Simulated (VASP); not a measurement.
# CsK2AlF6 (I4/m) in VASP: single point with PBEsol

Aim: the single point of CsK2AlF6 with PBEsol.

Program: VASP 6.6.1. These are calculated values, not measurements. Logs are shortened: lines on timing, memory, paths and dates and some standing lists are left out, and cuts for length are marked.

### 1 The cell of the first run

Symmetry: I4/m, No. 87, tetragonal system. Conventional cell: a = 6.160 Å, b = 6.160 Å, c = 9.157 Å, α = 90.00°, β = 90.00°, γ = 90.00°. K (site symmetry -4) has 8 F at 2.71 to 3.11 Å within 3.6 Å. Within 3.6 Å of Cs (site symmetry 4/m) lie 6 F at 2.74 to 2.88 Å. Al (site symmetry 4/m) has 6 F at 1.82 to 1.83 Å within 2.4 Å. Within 2.4 Å of F (site symmetry m) lie 1 Al at 1.82 Å. F (site symmetry 4) has 1 Al at 1.83 Å within 2.4 Å.

### 2 Single point, PBEsol (atoms displaced along a vibrational mode, then relaxed in part)

INCAR reads:

```
PREC = Accurate
ENCUT = 520
EDIFF = 1E-6
ISMEAR = 0
SIGMA = 0.05
LREAL = F
LASPH = T
NELM = 60
ALGO = Normal
ISIF = 2
LWAVE = F
LCHARG = F
GGA = PS
NBANDS = 47
```

KPOINTS reads:

```
regular mesh
0
Gamma
  6 6 6
```

POSCAR reads:

```
CsK2AlF6
1.0
    0.0000000000      4.3559128932      4.5786655848
    4.3559128932      0.0000000000      4.5786655848
    4.3559128932      4.3559128932      0.0000000000
K Cs Al F
2 1 1 6
Direct
    0.7500000000      0.7500000000      0.7500000000
    0.2500000000      0.2500000000      0.2500000000
    0.5000000000      0.5000000000      0.5000000000
    0.0000000000      0.0000000000      0.0000000000
    0.9131500676      0.0868499324      0.2825606905
    0.2002679249      0.2002679249      0.7997320751
    0.0868499324      0.9131500676      0.7174393095
    0.2825606905      0.7174393095      0.0868499324
    0.7174393095      0.2825606905      0.9131500676
    0.7997320751      0.7997320751      0.2002679249
```

Potentials or basis: VASP PAW PBE potentials, release 64 (K_sv, Cs_sv, Al, F).

Run with:

```
$ cat potpaw_PBE.64/K_sv/POTCAR potpaw_PBE.64/Cs_sv/POTCAR potpaw_PBE.64/Al/POTCAR potpaw_PBE.64/F/POTCAR > POTCAR
$ mpirun -np 1 vasp_std > vasp.out
```

OUTCAR:

```text
PREC = Accurate
   ENCUT = 520
   EDIFF = 1E-6
   ISMEAR = 0
   LREAL = F
   LASPH = T
   NELM = 60
   ISIF = 2
   GGA = PS

 ion  position               nearest neighbor table
   1  0.750  0.750  0.750-   5 2.71   7 2.71   8 2.71   9 2.71
   2  0.250  0.250  0.250-   5 2.71   7 2.71   8 2.71   9 2.71
   3  0.500  0.500  0.500-
   4  0.000  0.000  0.000-   5 1.82   7 1.82   8 1.82   9 1.82   6 1.83  10 1.83
   5  0.913  0.087  0.283-   4 1.82   2 2.71   1 2.71
   6  0.200  0.200  0.800-   4 1.83
   7  0.087  0.913  0.717-   4 1.82   2 2.71   1 2.71
   8  0.283  0.717  0.087-   4 1.82   2 2.71   1 2.71
   9  0.717  0.283  0.913-   4 1.82   2 2.71   1 2.71
  10  0.800  0.800  0.200-   4 1.83

  LATTYP: Found a body centered tetragonal cell.
 ALAT       =     6.1601910901
 C/A-ratio  =     1.4865336214

  Lattice vectors:

 A1 = (  -4.3559128932,   0.0000000000,   4.5786655848)
 A2 = (   4.3559128932,   0.0000000000,   4.5786655848)
 A3 = (   0.0000000000,   4.3559128932,  -4.5786655848)

Analysis of symmetry for initial positions (statically):
=====================================================================
 Subroutine PRICEL returns:
 Original cell was already a primitive cell.

 Routine SETGRP: Setting up the symmetry group for a
 body centered tetragonal supercell.

 Subroutine GETGRP returns: Found  8 space group operations
 (whereof  8 operations were pure point group operations)
 out of a pool of 16 trial point group operations.

The static configuration has the point symmetry C_4h.

Analysis of symmetry for dynamics (positions and initial velocities):
=====================================================================
 Subroutine PRICEL returns:
 Original cell was already a primitive cell.

 Routine SETGRP: Setting up the symmetry group for a
 body centered tetragonal supercell.

 Subroutine GETGRP returns: Found  8 space group operations
 (whereof  8 operations were pure point group operations)
 out of a pool of 16 trial point group operations.

The dynamic configuration has the point symmetry C_4h.

 Subroutine INISYM returns: Found  8 space group operations
 (whereof  8 operations are pure point group operations),
 and found     1 'primitive' translations

[... 115 lines left out ...]
   NFREE  =      0    steps in history (QN), initial steepest desc. (CG)
   ISIF   =      2    stress and relaxation
   ISYM   =      2    0-nonsym 1-usesym 2-fastsym
   POTIM  = 0.5000    time-step for ionic-motion
   TEBEG  =    0.0;   TEEND  =   0.0 temperature during run
   PSTRESS=    0.0 pullay stress
   NELECT =      72.0000    total number of electrons
   NUPDOWN=      -1.0000    fix difference up-down
   EMIN   =  10.00;   EMAX   =-10.00  energy-range for DOS
   EFERMI =   0.00;   METHOD = LEGACY
   ISMEAR =     0;   SIGMA  =   0.05  broadening in eV -4-tet -1-fermi 0-gaus
   EFERMI_NEDOS =   21; number of points for ismear=-14 and -15
   IALGO  =     38    algorithm
   IMIX   =      4    mixing-type and parameters
     AMIX     =   0.40;   BMIX     =  1.00
     AMIX_MAG =   1.60;   BMIX_MAG =  1.00
  volume/ion in A,a.u.               =      17.38       117.25
  Fermi-wavevector in a.u.,A,eV,Ry     =   1.220515  2.306440 20.268022  1.489658
  Thomas-Fermi vector in A             =   2.355730
   LORBIT       =      0    0 simple, 1 ext, 2 COOP (PROOUT), +10 PAW based schemes
   GGA     = PS    functional components
   LHFCALC =     F    Hartree Fock is set to
   AEXX    =    0.0000 exact exchange contribution
   IVDW    =     0    specifies the selected vdW correction
   LEPSILON=     F    determine dielectric tensor
   LRPA    =     F    only Hartree local field effects (RPA)
 non-spin polarized calculation
 Gauss-broadening in eV      SIGMA  =   0.05
  energy-cutoff  :      520.00
  volume of cell :      173.75
 maximum number of plane-waves:      4722
   NGX = 23   NGY = 23   NGZ = 23

 number of electron      72.0000001 magnetization

 Free energy of the ion-electron system (eV)
  ---------------------------------------------------
  ext. energy  EPLUGINS =         0.00000000
  ---------------------------------------------------
  free energy    TOTEN  =       -50.29722599 eV

  energy without entropy =      -50.29722599  energy(sigma->0) =      -50.29722599

 E-fermi :  -1.3575     XC(G=0):  -8.8992

 val. band max:       -1.6714058561   @ k =  -0.3333   0.1667   0.0000
 cond. band min:       4.2957125654   @ k =   0.0000   0.0000   0.0000
 fundamental gap:      5.9671184215
 Fermi energy:        -1.3575440086

 k-point     1 :       0.0000    0.0000    0.0000
  band No.  band energies     occupation
      1     -28.2424      2.00000
      2     -28.2252      2.00000
      3     -22.1631      2.00000
      4     -21.5807      2.00000
      5     -21.3859      2.00000
      6     -21.3859      2.00000
[... 1189 lines left out ...]
     46       9.1937      0.00000
     47       9.5877      0.00000

 [... further k-points ...]

------------------------ aborting loop because EDIFF is reached ----------------------------------------

  FORCE on cell =-STRESS in cart. coord.  units (eV):
  Direction    XX          YY          ZZ          XY          YZ          ZX
  --------------------------------------------------------------------------------------
  -------------------------------------------------------------------------------------
  Total        0.0223500      0.0223500      0.1113169     -0.0000000      0.0000000      0.0000000
  in kB        0.2060915      0.2060915      1.0264654     -0.0000003      0.0000000      0.0000000
  external PRESSURE =       0.4795495 kB  Pullay stress =       0.0000000 kB

 VOLUME and BASIS-vectors are now :
 -----------------------------------------------------------------------------
  energy-cutoff  :      520.00
  volume of cell :      173.75
      direct lattice vectors                 reciprocal lattice vectors
     0.000000000  4.355912893  4.578665585    -0.114786501  0.114786501  0.109202122
     4.355912893  0.000000000  4.578665585     0.114786501 -0.114786501  0.109202122
     4.355912893  4.355912893  0.000000000     0.114786501  0.114786501 -0.109202122

 POSITION                                       TOTAL-FORCE (eV/Angst)
 -----------------------------------------------------------------------------------
      6.53387      6.53387      6.86800         0.000000      0.000000      0.000000
      2.17796      2.17796      2.28933         0.000000      0.000000     -0.000000
      4.35591      4.35591      4.57867         0.000000      0.000000      0.000000
      0.00000      0.00000      0.00000         0.000000      0.000000      0.000000
      1.60912      5.20841      4.57867         0.024195      0.013769      0.000000
      4.35591      4.35591      1.83392         0.000000      0.000000      0.021909
      7.10271      3.50341      4.57867        -0.024195     -0.013769      0.000000
      3.50341      1.60912      4.57867        -0.013769      0.024195      0.000000
      5.20841      7.10271      4.57867         0.013769     -0.024195      0.000000
      4.35591      4.35591      7.32341         0.000000      0.000000     -0.021909
 -----------------------------------------------------------------------------------
    total drift:                                0.000000      0.000000      0.000000

  FREE ENERGIE OF THE ION-ELECTRON SYSTEM (eV)
  ---------------------------------------------------
  free  energy   TOTEN  =       -50.2972259896 eV

  energy  without entropy=      -50.2972259896  energy(sigma->0) =      -50.29722599
```

OSZICAR:

```text
N       E                     dE             d eps       ncg     rms          rms(c)
DAV:   1     0.576529192907E+03    0.57653E+03   -0.37412E+04  3384   0.143E+03
DAV:   2    -0.148034110813E+02   -0.59133E+03   -0.57752E+03  4275   0.374E+02
DAV:   3    -0.528582752999E+02   -0.38055E+02   -0.37929E+02  4056   0.943E+01
DAV:   4    -0.549835459292E+02   -0.21253E+01   -0.21207E+01  5952   0.141E+01
DAV:   5    -0.550062244537E+02   -0.22679E-01   -0.22677E-01  4310   0.152E+00    0.122E+01
DAV:   6    -0.504587382705E+02    0.45475E+01   -0.16921E+01  4047   0.222E+01    0.511E+00
DAV:   7    -0.503618253494E+02    0.96913E-01   -0.15968E+00  4224   0.495E+00    0.339E+00
DAV:   8    -0.502944185732E+02    0.67407E-01   -0.27095E-01  4106   0.285E+00    0.772E-01
DAV:   9    -0.502925908693E+02    0.18277E-02   -0.87651E-02  4864   0.142E+00    0.267E-01
DAV:  10    -0.502966822009E+02   -0.40913E-02   -0.13515E-02  4347   0.554E-01    0.152E-01
DAV:  11    -0.502970154112E+02   -0.33321E-03   -0.69188E-04  4632   0.117E-01    0.816E-02
DAV:  12    -0.502972184286E+02   -0.20302E-03   -0.26166E-04  4069   0.810E-02    0.179E-02
DAV:  13    -0.502972265431E+02   -0.81146E-05   -0.41091E-05  4625   0.431E-02    0.891E-03
DAV:  14    -0.502972259896E+02    0.55348E-06   -0.52126E-06  4082   0.139E-02
   1 F= -.50297226E+02 E0= -.50297226E+02  d E =-.220941E-19
```

stdout:

```text
POSCAR found type information on POSCAR K CsAlF
 POSCAR found :  4 types and      10 ions
 scaLAPACK will be used
 -----------------------------------------------------------------------------
|                                                                             |
|                                                                             |
|     You enforced a specific xc type in the INCAR file but a different       |
|     I HOPE YOU KNOW WHAT YOU ARE DOING!                                     |
|                                                                             |
 -----------------------------------------------------------------------------

 LDA part: xc-table for (Slater+PW92), standard interpolation
 POSCAR, INCAR and KPOINTS ok, starting setup
 FFT: planning ... GRIDC
 FFT: planning ... GRID_SOFT
 FFT: planning ... GRID
 WAVECAR not read
 entering main loop
```

Run time: 6.2 min. Hardware: 1 thread of AMD EPYC 7R43 (Zen 3), shared host; peak memory 0.44 GiB.

Results:

| Quantity | Value |
| --- | --- |
| Free energy | -50.2972 eV |
| Pressure | 0.0 GPa |
| Largest force | 0.028 eV/Å |
| Band gap on the k mesh | 5.97 eV (least direct gap 6.26 eV) |

Forces on the atoms (eV/Å):
```
K    0.000  0.000  0.000
K    0.000  0.000  0.000
Cs   0.000  0.000  0.000
Al   0.000  0.000  0.000
F    0.024  0.014  0.000
F    0.000  0.000  0.022
F   -0.024 -0.014  0.000
F   -0.014  0.024  0.000
F    0.014 -0.024  0.000
F    0.000  0.000 -0.022
```

Stress tensor (GPa, compression positive):
```
0.02 0.00 0.00
0.00 0.02 0.00
0.00 0.00 0.10
```

Caveat: the cell differs from its parent crystal (atoms displaced along a vibrational mode, then relaxed in part); the PAW data sets were made with another functional, which shifts forces and pressure a little; spin-orbit coupling is left out, which moves the levels of the heavy elements. A k mesh can miss the band edges.
